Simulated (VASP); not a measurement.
# EuSn3 (Pm-3m) in VASP: single point with LDA+U

Aim: the single point of EuSn3 with LDA+U.

All numbers are computed with VASP 6.6.1; they aren't measurements. Logs are shortened: lines on timing, memory, paths and dates and some standing lists are left out, and cuts for length are marked.

**1. The cell of the first run**

The structure is cubic, space group Pm-3m (No. 221). Conventional cell: a = 4.764 Å, b = 4.764 Å, c = 4.764 Å, α = 90.00°, β = 90.00°, γ = 90.00°. Eu (site symmetry m-3m) has 12 Sn at 3.37 Å within 4.4 Å. Sn (site symmetry 4/mmm) has 4 Eu at 3.37 Å and 8 Sn at 3.37 Å within 4.4 Å.

**2. Single point, LDA+U, collinear spin, ferromagnetic start**

File POSCAR:

```
EuSn3
1.0
    4.7644144033      0.0000000000      0.0000000000
    0.0000000000      4.7644144033      0.0000000000
    0.0000000000      0.0000000000      4.7644144033
Eu Sn
1 3
Direct
    0.0000000000      0.0000000000      0.0000000000
    0.0000000000      0.5000000000      0.5000000000
    0.5000000000      0.5000000000      0.0000000000
    0.5000000000      0.0000000000      0.5000000000
```

File INCAR.step1:

```
SYSTEM = EuSn3
PREC     = Accurate       ! precision mode
ENCUT    = 520            ! plane-wave cutoff, eV
EDIFF    = 1E-6           ! SCF threshold, eV
ISMEAR   = -1             ! smearing method
SIGMA    = 0.05           ! smearing width, eV
LREAL    = .False.        ! projectors in reciprocal space
LASPH    = .True.         ! aspherical terms in the spheres
NELM     = 150            ! most SCF steps
ALGO     = Normal         ! electronic algorithm
ISIF     = 2              ! what is computed and relaxed
LWAVE    = .False.        ! write WAVECAR
LCHARG   = .True.         ! write CHGCAR
ISPIN    = 2              ! spin polarisation
MAGMOM   = 7 0 0 0        ! initial moments
LMAXMIX  = 6              ! l up to which the mixer works
LDAU     = .True.         ! DFT+U
LDAUTYPE = 2            
LDAUL    = 3 -1           ! shell
LDAUU    = 3 0            ! U, eV
LDAUJ    = 0 0          
LDAUPRINT= 1            
GGA      = CA             ! functional
NBANDS   = 42             ! bands
```

File KPOINTS.step1:

```
Automatic mesh
0
Gamma
  6 6 6
  0 0 0
```

File INCAR.step2:

```
SYSTEM = EuSn3
PREC     = Accurate       ! precision mode
ENCUT    = 520            ! plane-wave cutoff, eV
EDIFF    = 1E-6           ! SCF threshold, eV
ISMEAR   = -5             ! smearing method
SIGMA    = 0.05           ! smearing width, eV
LREAL    = .False.        ! projectors in reciprocal space
LASPH    = .True.         ! aspherical terms in the spheres
NELM     = 150            ! most SCF steps
ALGO     = Normal         ! electronic algorithm
ISIF     = 2              ! what is computed and relaxed
LWAVE    = .False.        ! write WAVECAR
LCHARG   = .False.        ! write CHGCAR
ISPIN    = 2              ! spin polarisation
MAGMOM   = 7 0 0 0        ! initial moments
LORBIT   = 10             ! projections on sites
LMAXMIX  = 6              ! l up to which the mixer works
LDAU     = .True.         ! DFT+U
LDAUTYPE = 2            
LDAUL    = 3 -1           ! shell
LDAUU    = 3 0            ! U, eV
LDAUJ    = 0 0          
LDAUPRINT= 1            
GGA      = CA             ! functional
NEDOS    = 2001           ! points of the DOS
ICHARG   = 11             ! starting density
```

File KPOINTS.step2:

```
Automatic mesh
0
Gamma
  9 9 9
  0 0 0
```

Potentials or basis: VASP PAW PBE potentials, release 64 (Eu, Sn_d).

Run with:

```sh
cat potpaw_PBE.64/Eu/POTCAR potpaw_PBE.64/Sn_d/POTCAR > POTCAR
cp INCAR.step1 INCAR
cp KPOINTS.step1 KPOINTS
mpirun -np 1 vasp_std > vasp.out
cp INCAR.step2 INCAR
cp KPOINTS.step2 KPOINTS
mpirun -np 1 vasp_std > vasp.out
```

OUTCAR:

```text
SYSTEM = EuSn3
   PREC = Accurate
   ENCUT = 520
   EDIFF = 1E-6
   ISMEAR = -5
   LREAL = .False.
   LASPH = .True.
   NELM = 150
   ISIF = 2
   ISPIN = 2
   LORBIT = 10
   GGA = CA
   ICHARG = 11

 ion  position               nearest neighbor table
   1  0.000  0.000  0.000-   2 3.37   3 3.37   4 3.37   2 3.37   4 3.37   2 3.37   3 3.37   2 3.37
                             3 3.37   4 3.37   4 3.37   3 3.37
   2  0.000  0.500  0.500-   1 3.37   3 3.37   4 3.37   1 3.37   3 3.37   1 3.37   4 3.37   1 3.37
                             3 3.37   4 3.37   3 3.37   4 3.37
   3  0.500  0.500  0.000-   1 3.37   2 3.37   4 3.37   2 3.37   4 3.37   1 3.37   4 3.37   4 3.37
                             1 3.37   2 3.37   2 3.37   1 3.37
   4  0.500  0.000  0.500-   1 3.37   2 3.37   3 3.37   1 3.37   3 3.37   2 3.37   3 3.37   3 3.37
                             1 3.37   2 3.37   1 3.37   2 3.37

  LATTYP: Found a simple cubic cell.
 ALAT       =     4.7644144033

  Lattice vectors:

 A1 = (   4.7644144033,   0.0000000000,   0.0000000000)
 A2 = (   0.0000000000,   4.7644144033,   0.0000000000)
 A3 = (   0.0000000000,   0.0000000000,   4.7644144033)

Analysis of symmetry for initial positions (statically):
=====================================================================
 Subroutine PRICEL returns:
 Original cell was already a primitive cell.

 Routine SETGRP: Setting up the symmetry group for a
 simple cubic supercell.

 Subroutine GETGRP returns: Found 48 space group operations
 (whereof 48 operations were pure point group operations)
 out of a pool of 48 trial point group operations.

The static configuration has the point symmetry O_h .

Analysis of symmetry for dynamics (positions and initial velocities):
=====================================================================
 Subroutine PRICEL returns:
 Original cell was already a primitive cell.

 Routine SETGRP: Setting up the symmetry group for a
 simple cubic supercell.

 Subroutine GETGRP returns: Found 48 space group operations
 (whereof 48 operations were pure point group operations)
 out of a pool of 48 trial point group operations.

The dynamic configuration has the point symmetry O_h .

Analysis of structural, dynamic, and magnetic symmetry:
=====================================================================
 Subroutine PRICEL returns:
 Original cell was already a primitive cell.

 Routine SETGRP: Setting up the symmetry group for a
 simple cubic supercell.

 Subroutine GETGRP returns: Found 48 space group operations
 (whereof 48 operations were pure point group operations)
 out of a pool of 48 trial point group operations.

The overall configuration has the point symmetry O_h .

 Subroutine INISYM returns: Found 48 space group operations
 (whereof 48 operations are pure point group operations),
 and found     1 'primitive' translations

----------------------------------------------------------------------------------------

                                     Primitive cell

  volume of cell :     108.1505

  direct lattice vectors                    reciprocal lattice vectors
[... 144 lines left out ...]
 -0.0000 -0.0000 -0.0000  0.9656 -0.0000  0.0000 -0.0000
  0.0000  0.0000 -0.0000 -0.0000  0.9498 -0.0000 -0.0122
 -0.0000  0.0000  0.0000  0.0000 -0.0000  0.9404 -0.0000
  0.0000  0.0000 -0.0000 -0.0000 -0.0122 -0.0000  0.9561

spin component  2

  0.0014  0.0000 -0.0005  0.0000 -0.0000 -0.0000 -0.0000
  0.0000  0.0011 -0.0000  0.0000  0.0000 -0.0000 -0.0000
 -0.0005 -0.0000  0.0017 -0.0000  0.0000 -0.0000  0.0000
  0.0000  0.0000 -0.0000  0.0010  0.0000 -0.0000  0.0000
 -0.0000  0.0000  0.0000  0.0000  0.0017  0.0000  0.0005
 -0.0000 -0.0000 -0.0000 -0.0000  0.0000  0.0021 -0.0000
 -0.0000 -0.0000  0.0000  0.0000  0.0005 -0.0000  0.0014

 occupancies and eigenvectors

  o =  0.0010  v =  0.0000  0.0000  0.0000  0.0000  0.0000  0.0000  0.0000  0.0000  0.0000  0.0000 -1.0000  0.0000 -0.0000 -0.0000      0.0000  0.0000  0.0000  0.0000  0.0000  0.0000  0.0000  0.0000  0.0000  0.0000  0.0000  0.0000  0.0000  0.0000
  o =  0.0010  v =  0.0000  0.0000  0.0000  0.0000  0.0000  0.0000  0.0000  0.0004 -0.0000  0.0003  0.0000  0.6124 -0.0000 -0.7906      0.0000  0.0000  0.0000  0.0000  0.0000  0.0000  0.0000  0.0000  0.0000  0.0000  0.0000  0.0000  0.0000  0.0000
  o =  0.0010  v =  0.0000  0.0000  0.0000  0.0000  0.0000  0.0000  0.0000  0.7906 -0.0000  0.6124  0.0000 -0.0003  0.0000  0.0004      0.0000  0.0000  0.0000  0.0000  0.0000  0.0000  0.0000  0.0000  0.0000  0.0000  0.0000  0.0000  0.0000  0.0000
  o =  0.0011  v =  0.0000  0.0000  0.0000  0.0000  0.0000  0.0000  0.0000 -0.0000  1.0000  0.0000  0.0000  0.0000 -0.0000 -0.0000      0.0000  0.0000  0.0000  0.0000  0.0000  0.0000  0.0000  0.0000  0.0000  0.0000  0.0000  0.0000  0.0000  0.0000
  o =  0.0021  v =  0.0000  0.0000  0.0000  0.0000  0.0000  0.0000  0.0000  0.0000 -0.0000 -0.0000  0.0000  0.0000 -1.0000  0.0000      0.0000  0.0000  0.0000  0.0000  0.0000  0.0000  0.0000  0.0000  0.0000  0.0000  0.0000  0.0000  0.0000  0.0000
  o =  0.0021  v =  0.0000  0.0000  0.0000  0.0000  0.0000  0.0000  0.0000 -0.6122 -0.0000  0.7903 -0.0000 -0.0190 -0.0000 -0.0147      0.0000  0.0000  0.0000  0.0000  0.0000  0.0000  0.0000  0.0000  0.0000  0.0000  0.0000  0.0000  0.0000  0.0000
  o =  0.0021  v =  0.0000  0.0000  0.0000  0.0000  0.0000  0.0000  0.0000  0.0147  0.0000 -0.0190 -0.0000 -0.7903 -0.0000 -0.6122      0.0000  0.0000  0.0000  0.0000  0.0000  0.0000  0.0000  0.0000  0.0000  0.0000  0.0000  0.0000  0.0000  0.0000
  o =  0.9404  v =  0.0000  0.0000 -0.0000  0.0000  0.0000  1.0000  0.0000  0.0000  0.0000  0.0000  0.0000  0.0000  0.0000  0.0000      0.0000  0.0000  0.0000  0.0000  0.0000  0.0000  0.0000  0.0000  0.0000  0.0000  0.0000  0.0000  0.0000  0.0000
  o =  0.9404  v = -0.0010 -0.0000  0.0013 -0.0000  0.7906 -0.0000  0.6124  0.0000  0.0000  0.0000  0.0000  0.0000  0.0000  0.0000      0.0000  0.0000  0.0000  0.0000  0.0000  0.0000  0.0000  0.0000  0.0000  0.0000  0.0000  0.0000  0.0000  0.0000
  o =  0.9404  v = -0.6124  0.0000  0.7906  0.0000 -0.0013  0.0000 -0.0010  0.0000  0.0000  0.0000  0.0000  0.0000  0.0000  0.0000      0.0000  0.0000  0.0000  0.0000  0.0000  0.0000  0.0000  0.0000  0.0000  0.0000  0.0000  0.0000  0.0000  0.0000
  o =  0.9642  v =  0.0000  1.0000  0.0000  0.0000 -0.0000 -0.0000  0.0000  0.0000  0.0000  0.0000  0.0000  0.0000  0.0000  0.0000      0.0000  0.0000  0.0000  0.0000  0.0000  0.0000  0.0000  0.0000  0.0000  0.0000  0.0000  0.0000  0.0000  0.0000
  o =  0.9656  v = -0.0000  0.0000 -0.0000 -1.0000  0.0000  0.0000 -0.0000  0.0000  0.0000  0.0000  0.0000  0.0000  0.0000  0.0000      0.0000  0.0000  0.0000  0.0000  0.0000  0.0000  0.0000  0.0000  0.0000  0.0000  0.0000  0.0000  0.0000  0.0000
  o =  0.9656  v =  0.7905 -0.0000  0.6124  0.0000  0.0046  0.0000 -0.0060  0.0000  0.0000  0.0000  0.0000  0.0000  0.0000  0.0000      0.0000  0.0000  0.0000  0.0000  0.0000  0.0000  0.0000  0.0000  0.0000  0.0000  0.0000  0.0000  0.0000  0.0000
  o =  0.9656  v =  0.0060 -0.0000  0.0046 -0.0000 -0.6124  0.0000  0.7905  0.0000  0.0000  0.0000  0.0000  0.0000  0.0000  0.0000      0.0000  0.0000  0.0000  0.0000  0.0000  0.0000  0.0000  0.0000  0.0000  0.0000  0.0000  0.0000  0.0000  0.0000

 number of electron      59.0000019 magnetization       6.9384916

 Free energy of the ion-electron system (eV)
  ---------------------------------------------------
  ext. energy  EPLUGINS =         0.00000000
  ---------------------------------------------------
  free energy    TOTEN  =       -26.73599879 eV

  energy without entropy =      -26.73599879  energy(sigma->0) =      -26.73599879

 E-fermi :   6.8401     XC(G=0): -10.7361

 val. band max:        6.9373593374   @ k =   0.2222   0.2222   0.2222
 cond. band min:       6.7262520504   @ k =   0.4444   0.2222   0.0000
 fundamental gap:     -0.2111072870
 Fermi energy:         6.8401488930

 spin component 1

 k-point     1 :       0.0000    0.0000    0.0000
  band No.  band energies     occupation
      1     -33.7143      1.00000
      2     -14.5257      1.00000
      3     -14.5257      1.00000
      4     -14.5257      1.00000
      5     -14.5219      1.00000
      6     -14.4137      1.00000
[... 2009 lines left out ...]
     38      13.0968      0.00000
     39      13.1150      0.00000

 [... further k-points ...]

------------------------ aborting loop because EDIFF is reached ----------------------------------------

  FORCE on cell =-STRESS in cart. coord.  units (eV):
  Direction    XX          YY          ZZ          XY          YZ          ZX
  --------------------------------------------------------------------------------------
  -------------------------------------------------------------------------------------
  Total       -2.3226896     -2.3226896     -2.3226896      0.0000000      0.0000000     -0.0000000
  in kB      -34.4090887    -34.4090887    -34.4090887      0.0000000      0.0000000     -0.0000000
  external PRESSURE =     -34.4090887 kB  Pullay stress =       0.0000000 kB

 VOLUME and BASIS-vectors are now :
 -----------------------------------------------------------------------------
  energy-cutoff  :      520.00
  volume of cell :      108.15
      direct lattice vectors                 reciprocal lattice vectors
     4.764414403  0.000000000  0.000000000     0.209889383  0.000000000  0.000000000
     0.000000000  4.764414403  0.000000000     0.000000000  0.209889383  0.000000000
     0.000000000  0.000000000  4.764414403     0.000000000  0.000000000  0.209889383

 POSITION                                       TOTAL-FORCE (eV/Angst)
 -----------------------------------------------------------------------------------
      0.00000      0.00000      0.00000         0.000000      0.000000      0.000000
      0.00000      2.38221      2.38221         0.000000      0.000000      0.000000
      2.38221      2.38221      0.00000         0.000000      0.000000      0.000000
      2.38221      0.00000      2.38221         0.000000      0.000000      0.000000
 -----------------------------------------------------------------------------------
    total drift:                                0.000000      0.000000      0.000000

  FREE ENERGIE OF THE ION-ELECTRON SYSTEM (eV)
  ---------------------------------------------------
  free  energy   TOTEN  =       -26.7359987941 eV

  energy  without entropy=      -26.7359987941  energy(sigma->0) =      -26.73599879

 total charge

# of ion       s       p       d       f       tot
--------------------------------------------------
    1        2.029   5.682   0.400   6.684  14.794
    2        1.244   1.018   9.969   0.000  12.231
    3        1.244   1.018   9.969   0.000  12.231
    4        1.244   1.018   9.969   0.000  12.231
--------------------------------------------------
tot          5.760   8.736  30.308   6.684  51.487

 magnetization (x)

# of ion       s       p       d       f       tot
--------------------------------------------------
    1       -0.007  -0.088   0.065   6.664   6.634
    2       -0.004   0.001   0.002   0.000  -0.001
    3       -0.004   0.001   0.002   0.000  -0.001
    4       -0.004   0.001   0.002   0.000  -0.001
--------------------------------------------------
tot         -0.020  -0.083   0.071   6.664   6.631
```

It took 7.7 min on 1 thread of Intel Xeon 8259CL, shared host; peak memory 0.32 GiB.

Results:

```
Net moment                                            : 6.94 μB per cell
Site moments                                          : Eu +6.63; Sn -0.00 μB
Valence electrons inside the program's atomic spheres : Eu 14.79; Sn 12.23
```

Levels at points of the mesh, in eV from the Fermi level:
Spin up:
| k point | band 29 | band 30 | band 31 | band 32 | band 33 | band 34 | band 35 | band 36 | band 37 | band 38 |
| --- | --- | --- | --- | --- | --- | --- | --- | --- | --- | --- |
| (0.00, 0.00, 0.00) | -0.89 | -0.78 | -0.78 | -0.78 | 1.84 | 2.11 | 2.11 | 2.11 | 2.17 | 2.17 |
Spin down:
| k point | band 24 | band 25 | band 26 | band 27 | band 28 | band 29 |
| --- | --- | --- | --- | --- | --- | --- |
| (0.00, 0.00, 0.00) | -2.60 | -2.60 | 1.75 | 1.75 | 1.75 | 2.07 |

Eigenvalues of the final occupation matrices:
```tsv
site	spin	trace	eigenvalues
site 1 f	1	6.68	0.94 0.94 0.94 0.96 0.97 0.97 0.97
site 1 f	2	0.01	0.00 0.00 0.00 0.00 0.00 0.00 0.00
```

Caveat: the PAW data sets were made with another functional, which shifts forces and pressure a little; spin-orbit coupling is left out, which moves the levels of the heavy elements.
